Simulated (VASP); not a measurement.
# CaC2 in VASP: further runs

The runs below take CaC2 through single point, relaxation of cell and atoms, with PBEsol.

Everything below comes from runs of VASP 6.6.1. Logs are shortened: lines on timing, memory, paths and dates and some standing lists are left out, and cuts for length are marked.

## Step 1: The cell of the first run

Symmetry: C2/m, No. 12, monoclinic system. The conventional cell has a = 7.071 Å, b = 3.778 Å, c = 7.346 Å, α = 90.00°, β = 106.88°, γ = 90.00°. Ca (site symmetry m) has 9 C at 2.54 to 2.89 Å within 3.3 Å. C (site symmetry m) has 1 C at 1.26 Å within 1.7 Å. C (site symmetry m) has 1 C at 1.26 Å within 1.7 Å.

## Step 2: Single point, PBEsol

INCAR

```
SYSTEM = CaC2
ALGO = Normal ; EDIFF = 1E-6
ENCUT = 600 ; GGA = PS
GGA_COMPAT = .FALSE. ; ISIF = 2
ISMEAR = -1 ; LASPH = .TRUE.
LCHARG = .TRUE. ; LELF = .TRUE.
LREAL = .FALSE. ; LVHAR = .TRUE.
LWAVE = .FALSE. ; NBANDS = 27
NELM = 120 ; PREC = Accurate
SIGMA = 0.03
```

KPOINTS

```
k-points
0
G
  6 6 4
  0 0 0
```

POSCAR

```
CaC2
1.0
    3.5354873317     -1.8887922806      0.0011679598
    3.5354873317      1.8887922806      0.0011679598
   -2.1356824570      0.0000000000      7.0284633572
Ca C
2 4
Direct
    0.7991708214      0.7991708214      0.7534290679
    0.2008291786      0.2008291786      0.2465709321
    0.0801920335      0.0801920335      0.5654806654
    0.9198079665      0.9198079665      0.4345193346
    0.4507810540      0.4507810540      0.0588901617
    0.5492189460      0.5492189460      0.9411098383
```

Potentials or basis: VASP PAW PBE potentials, release 64 (Ca_sv, C).

The run is started by

```sh
$ cat potpaw_PBE.64/Ca_sv/POTCAR potpaw_PBE.64/C/POTCAR > POTCAR
$ mpirun -np 1 vasp_std > vasp.out
```

OUTCAR:

```text
SYSTEM = CaC2
   EDIFF = 1E-6
   ENCUT = 600
   GGA = PS
   ISIF = 2
   ISMEAR = -1
   LASPH = .TRUE.
   LREAL = .FALSE.
   NELM = 120
   PREC = Accurate

 ion  position               nearest neighbor table
   1  0.799  0.799  0.753-   6 2.54   3 2.57   3 2.57
   2  0.201  0.201  0.247-   5 2.54   4 2.57   4 2.57
   3  0.080  0.080  0.565-   4 1.26   1 2.57   1 2.57
   4  0.920  0.920  0.435-   3 1.26   2 2.57   2 2.57
   5  0.451  0.451  0.059-   6 1.26   2 2.54
   6  0.549  0.549  0.941-   5 1.26   1 2.54

  LATTYP: Found a base centered monoclinic cell.
 ALAT       =     7.0709750492
 B/A-ratio  =     0.5342381404
 C/A-ratio  =     1.0388633454
 COS(beta)  =    -0.2904199956

  Lattice vectors:

 A1 = (   3.5354873317,  -1.8887922806,   0.0011679598)
 A2 = (   3.5354873317,   1.8887922806,   0.0011679598)
 A3 = (  -2.1356824570,   0.0000000000,   7.0284633572)

Analysis of symmetry for initial positions (statically):
=====================================================================
 Subroutine PRICEL returns:
 Original cell was already a primitive cell.

 Routine SETGRP: Setting up the symmetry group for a
 base centered monoclinic supercell.

 Subroutine GETGRP returns: Found  4 space group operations
 (whereof  4 operations were pure point group operations)
 out of a pool of  4 trial point group operations.

The static configuration has the point symmetry C_2h.

Analysis of symmetry for dynamics (positions and initial velocities):
=====================================================================
 Subroutine PRICEL returns:
 Original cell was already a primitive cell.

 Routine SETGRP: Setting up the symmetry group for a
 base centered monoclinic supercell.

 Subroutine GETGRP returns: Found  4 space group operations
 (whereof  4 operations were pure point group operations)
 out of a pool of  4 trial point group operations.

The dynamic configuration has the point symmetry C_2h.

 Subroutine INISYM returns: Found  4 space group operations
 (whereof  4 operations are pure point group operations),
 and found     1 'primitive' translations

----------------------------------------------------------------------------------------

                                     Primitive cell

  volume of cell :      93.8788

  direct lattice vectors                    reciprocal lattice vectors
     3.535487332 -1.888792281  0.001167960     0.141409024 -0.264719422  0.042968819
     3.535487332  1.888792281  0.001167960     0.141409024  0.264719422  0.042968819
    -2.135682457  0.000000000  7.028463357    -0.000046997  0.000000000  0.142264330

  length of vectors
     4.008392236  4.008392236  7.345776795     0.303181800  0.303181800  0.142264337

  position of ions in fractional coordinates (direct lattice)
     0.799170821  0.799170821  0.753429068
     0.200829179  0.200829179  0.246570932
     0.080192033  0.080192033  0.565480665
     0.919807967  0.919807967  0.434519335
     0.450781054  0.450781054  0.058890162
     0.549218946  0.549218946  0.941109838

  ion indices of the primitive-cell ions
   primitive index   ion index
                 1           1
                 2           2
                 3           3
                 4           4
                 5           5
                 6           6

----------------------------------------------------------------------------------------

 KPOINTS: k-points

Automatic generation of k-mesh.
 Grid dimensions read from file:
 generate k-points for:    6    6    4

 Generating k-lattice:

  Cartesian coordinates                     Fractional coordinates (reciprocal lattice)
     0.023568171 -0.044119904  0.007161470     0.166666667 -0.000000000  0.000000000
     0.023568171  0.044119904  0.007161470    -0.000000000  0.166666667  0.000000000
    -0.000011749  0.000000000  0.035566082    -0.000000000 -0.000000000  0.250000000

  Length of vectors
     0.050530300  0.050530300  0.035566084

  Shift w.r.t. Gamma in fractional coordinates (k-lattice)
     0.000000000  0.000000000  0.000000000

 Subroutine IBZKPT returns following result:
 ===========================================

 Found     47 irreducible k-points:

 Following reciprocal coordinates:
            Coordinates               Weight
  0.000000  0.000000  0.000000      1.000000
  0.166667  0.000000  0.000000      4.000000
  0.333333 -0.000000 -0.000000      4.000000
  0.500000  0.000000  0.000000      2.000000
  0.166667  0.166667  0.000000      2.000000
  0.333333  0.166667  0.000000      4.000000
[... 16 lines left out ...]
 -0.333333  0.166667  0.250000      4.000000
 -0.166667  0.166667  0.250000      4.000000
 [... further k-points ...]
   k-points           NKPTS =     47   k-points in BZ     NKDIM =     47   number of bands    NBANDS=     27
   number of dos      NEDOS =    301   number of ions     NIONS =      6
   total plane-waves  NPLWV =  61440
   dimension x,y,z NGX =    32 NGY =   32 NGZ =   60
   dimension x,y,z NGXF=    64 NGYF=   64 NGZF=  120
   ions per type =               2   4
   NGX,Y,Z   is equivalent  to a cutoff of  13.27, 13.27, 13.58 a.u.
   NGXF,Y,Z  is equivalent  to a cutoff of  26.54, 26.54, 27.16 a.u.
 SYSTEM =  CaC2
   PREC   = accura    normal or accurate (medium, high low for compatibility)
   ISTART =      0    job   : 0-new  1-cont  2-samecut
   ICHARG =      2    charge: 1-file 2-atom 10-const
   ISPIN  =      1    spin polarized calculation?
   LNONCOLLINEAR =      F non collinear calculations
   LSORBIT =      F    spin-orbit coupling
   LASPH  =      T    aspherical Exc in radial PAW
   ENCUT  =  600.0 eV  44.10 Ry    6.64 a.u.   8.01  8.01 14.67*2*pi/ulx,y,z
   NELM   =    120;   NELMIN=  2; NELMDL= -5     # of ELM steps
   EDIFF  = 0.1E-05   stopping-criterion for ELM
   LREAL  =      F    real-space projection
   EDIFFG = 0.1E-04   stopping-criterion for IOM
   NSW    =      0    number of steps for IOM
   IBRION =     -1    ionic relax: 0-MD 1-quasi-New 2-CG
   NFREE  =      0    steps in history (QN), initial steepest desc. (CG)
   ISIF   =      2    stress and relaxation
   ISYM   =      2    0-nonsym 1-usesym 2-fastsym
   POTIM  = 0.5000    time-step for ionic-motion
   TEBEG  =    0.0;   TEEND  =   0.0 temperature during run
   PSTRESS=    0.0 pullay stress
   NELECT =      36.0000    total number of electrons
   NUPDOWN=      -1.0000    fix difference up-down
   EMIN   =  10.00;   EMAX   =-10.00  energy-range for DOS
   EFERMI =   0.00;   METHOD = LEGACY
   ISMEAR =    -1;   SIGMA  =   0.03  broadening in eV -4-tet -1-fermi 0-gaus
   EFERMI_NEDOS =   21; number of points for ismear=-14 and -15
   IALGO  =     38    algorithm
   IMIX   =      4    mixing-type and parameters
     AMIX     =   0.40;   BMIX     =  1.00
     AMIX_MAG =   1.60;   BMIX_MAG =  1.00
  volume/ion in A,a.u.               =      15.65       105.59
  Fermi-wavevector in a.u.,A,eV,Ry     =   1.189378  2.247598 19.247069  1.414620
  Thomas-Fermi vector in A             =   2.325486
   LORBIT       =      0    0 simple, 1 ext, 2 COOP (PROOUT), +10 PAW based schemes
   GGA     = PS    functional components
   LHFCALC =     F    Hartree Fock is set to
   AEXX    =    0.0000 exact exchange contribution
   IVDW    =     0    specifies the selected vdW correction
   LEPSILON=     F    determine dielectric tensor
   LRPA    =     F    only Hartree local field effects (RPA)
 non-spin polarized calculation
  energy-cutoff  :      600.00
  volume of cell :       93.88
 maximum number of plane-waves:      3161
   NGX = 15   NGY = 15   NGZ = 29

 number of electron      35.9999999 magnetization

 Free energy of the ion-electron system (eV)
  ---------------------------------------------------
  ext. energy  EPLUGINS =         0.00000000
  ---------------------------------------------------
  free energy    TOTEN  =       -42.40273450 eV

  energy without entropy =      -42.40273450  energy(sigma->0) =      -42.40273450

 E-fermi :   1.6990     XC(G=0):  -9.6741

 val. band max:        0.9692401213   @ k =  -0.3333  -0.3333   0.2500
 cond. band min:       3.0208444737   @ k =   0.5000   0.0000   0.5000
 fundamental gap:      2.0516043524
 Fermi energy:         1.6989954560

 k-point     1 :       0.0000    0.0000    0.0000
  band No.  band energies     occupation
      1     -37.1188      2.00000
      2     -37.1101      2.00000
      3     -18.3916      2.00000
      4     -18.2336      2.00000
      5     -18.1748      2.00000
      6     -18.1619      2.00000
[... 19 lines left out ...]
     26       7.8961      0.00000
     27       8.0485      0.00000

 k-point     2 :       0.1667    0.0000    0.0000
  band No.  band energies     occupation
      1     -37.1150      2.00000
      2     -37.1073      2.00000
      3     -18.3687      2.00000
      4     -18.2378      2.00000
      5     -18.2053      2.00000
      6     -18.2027      2.00000
[... 19 lines left out ...]
     26       7.8446      0.00000
     27       8.5699      0.00000

 k-point     3 :       0.3333   -0.0000   -0.0000
  band No.  band energies     occupation
      1     -37.1071      2.00000
      2     -37.1021      2.00000
      3     -18.3201      2.00000
      4     -18.3050      2.00000
      5     -18.2877      2.00000
      6     -18.2362      2.00000
[... 19 lines left out ...]
     26       8.4703      0.00000
     27       8.7579      0.00000

 k-point     4 :       0.5000    0.0000    0.0000
  band No.  band energies     occupation
      1     -37.1027      2.00000
      2     -37.0999      2.00000
      3     -18.3496      2.00000
      4     -18.3295      2.00000
      5     -18.2923      2.00000
      6     -18.2412      2.00000
[... 19 lines left out ...]
     26       8.5231      0.00000
     27       8.7992      0.00000
[... 516 lines left out ...]
      4     -18.3184      2.00000
      5     -18.2637      2.00000
      6     -18.2512      2.00000
[... 19 lines left out ...]
     26       8.4023      0.00000
     27       8.5687      0.00000

 k-point    23 :      -0.3333    0.1667    0.2500
  band No.  band energies     occupation
      1     -37.1029      2.00000
      2     -37.0998      2.00000
      3     -18.3490      2.00000
      4     -18.3252      2.00000
      5     -18.2789      2.00000
      6     -18.2399      2.00000
[... 19 lines left out ...]
     26       8.7198      0.00000
     27       8.8524      0.00000

 k-point    24 :      -0.1667    0.1667    0.2500
  band No.  band energies     occupation
      1     -37.1078      2.00000
      2     -37.1035      2.00000
      3     -18.3260      2.00000
      4     -18.2957      2.00000
      5     -18.2637      2.00000
      6     -18.2378      2.00000
[... 19 lines left out ...]
     26       8.4191      0.00000
     27       8.6434      0.00000

 [... further k-points ...]

------------------------ aborting loop because EDIFF is reached ----------------------------------------

  FORCE on cell =-STRESS in cart. coord.  units (eV):
  Direction    XX          YY          ZZ          XY          YZ          ZX
  --------------------------------------------------------------------------------------
  -------------------------------------------------------------------------------------
  Total        0.2550894      0.0701664      0.2450926      0.0000000      0.0000000     -0.0133125
  in kB        4.3534690      1.1974912      4.1828603      0.0000000      0.0000000     -0.2271966
  external PRESSURE =       3.2446068 kB  Pullay stress =       0.0000000 kB

 VOLUME and BASIS-vectors are now :
 -----------------------------------------------------------------------------
  energy-cutoff  :      600.00
  volume of cell :       93.88
      direct lattice vectors                 reciprocal lattice vectors
     3.535487332 -1.888792281  0.001167960     0.141409024 -0.264719422  0.042968819
     3.535487332  1.888792281  0.001167960     0.141409024  0.264719422  0.042968819
    -2.135682457  0.000000000  7.028463357    -0.000046997  0.000000000  0.142264330

 POSITION                                       TOTAL-FORCE (eV/Angst)
 -----------------------------------------------------------------------------------
      4.04183      0.00000      5.29732         0.003619      0.000000      0.001051
      0.89346      0.00000      1.73348        -0.003619      0.000000     -0.001051
     -0.64065      0.00000      3.97465         0.088824      0.000000      0.092503
      5.57594      0.00000      3.05615        -0.088824      0.000000     -0.092503
      3.06169      0.00000      0.41496        -0.100393      0.000000      0.085507
      1.87360      0.00000      6.61584         0.100393      0.000000     -0.085507
 -----------------------------------------------------------------------------------
    total drift:                               -0.000000      0.000000      0.000000

  FREE ENERGIE OF THE ION-ELECTRON SYSTEM (eV)
  ---------------------------------------------------
  free  energy   TOTEN  =       -42.4027344951 eV

  energy  without entropy=      -42.4027344951  energy(sigma->0) =      -42.40273450
```

Wall time 1.7 min (1 thread of AMD EPYC 9R14 (Zen 4), shared host); peak memory 0.27 GiB.

What came out:

| Item | Value |
| --- | --- |
| Free energy | -42.4027 eV |
| Pressure | 0.3 GPa |
| Largest force | 0.132 eV/Å |
| Band gap on the k mesh | 2.05 eV (least direct gap 2.58 eV) |

Forces on the atoms (eV/Å):
```
Ca   0.004  0.000  0.001
Ca  -0.004  0.000 -0.001
C    0.089  0.000  0.093
C   -0.089  0.000 -0.093
C   -0.100  0.000  0.086
C    0.100  0.000 -0.086
```

Levels at points of the mesh, in eV from the valence-band top:
| k point | band 16 | band 17 | band 18 | band 19 | band 20 | band 21 |
| --- | --- | --- | --- | --- | --- | --- |
| (0.00, 0.00, 0.00) | -0.77 | -0.52 | -0.30 | 2.96 | 3.90 | 4.80 |
| (0.50, 0.00, 0.00) | -1.17 | -0.51 | -0.30 | 3.05 | 3.58 | 4.83 |
| (0.50, 0.50, 0.00) | -0.86 | -0.63 | -0.16 | 3.98 | 5.32 | 5.41 |
| (0.00, 0.00, 0.50) | -0.62 | -0.27 | -0.26 | 3.51 | 3.87 | 4.70 |
| (0.50, 0.00, 0.50) | -1.01 | -0.66 | -0.52 | 2.05 | 4.25 | 5.69 |
| (0.50, 0.50, 0.50) | -0.91 | -0.18 | -0.07 | 4.46 | 4.96 | 5.48 |

Caveat: the PAW data sets were made with another functional, which shifts forces and pressure a little. A k mesh can miss the band edges.

(Part 1 of 2 ends here.)
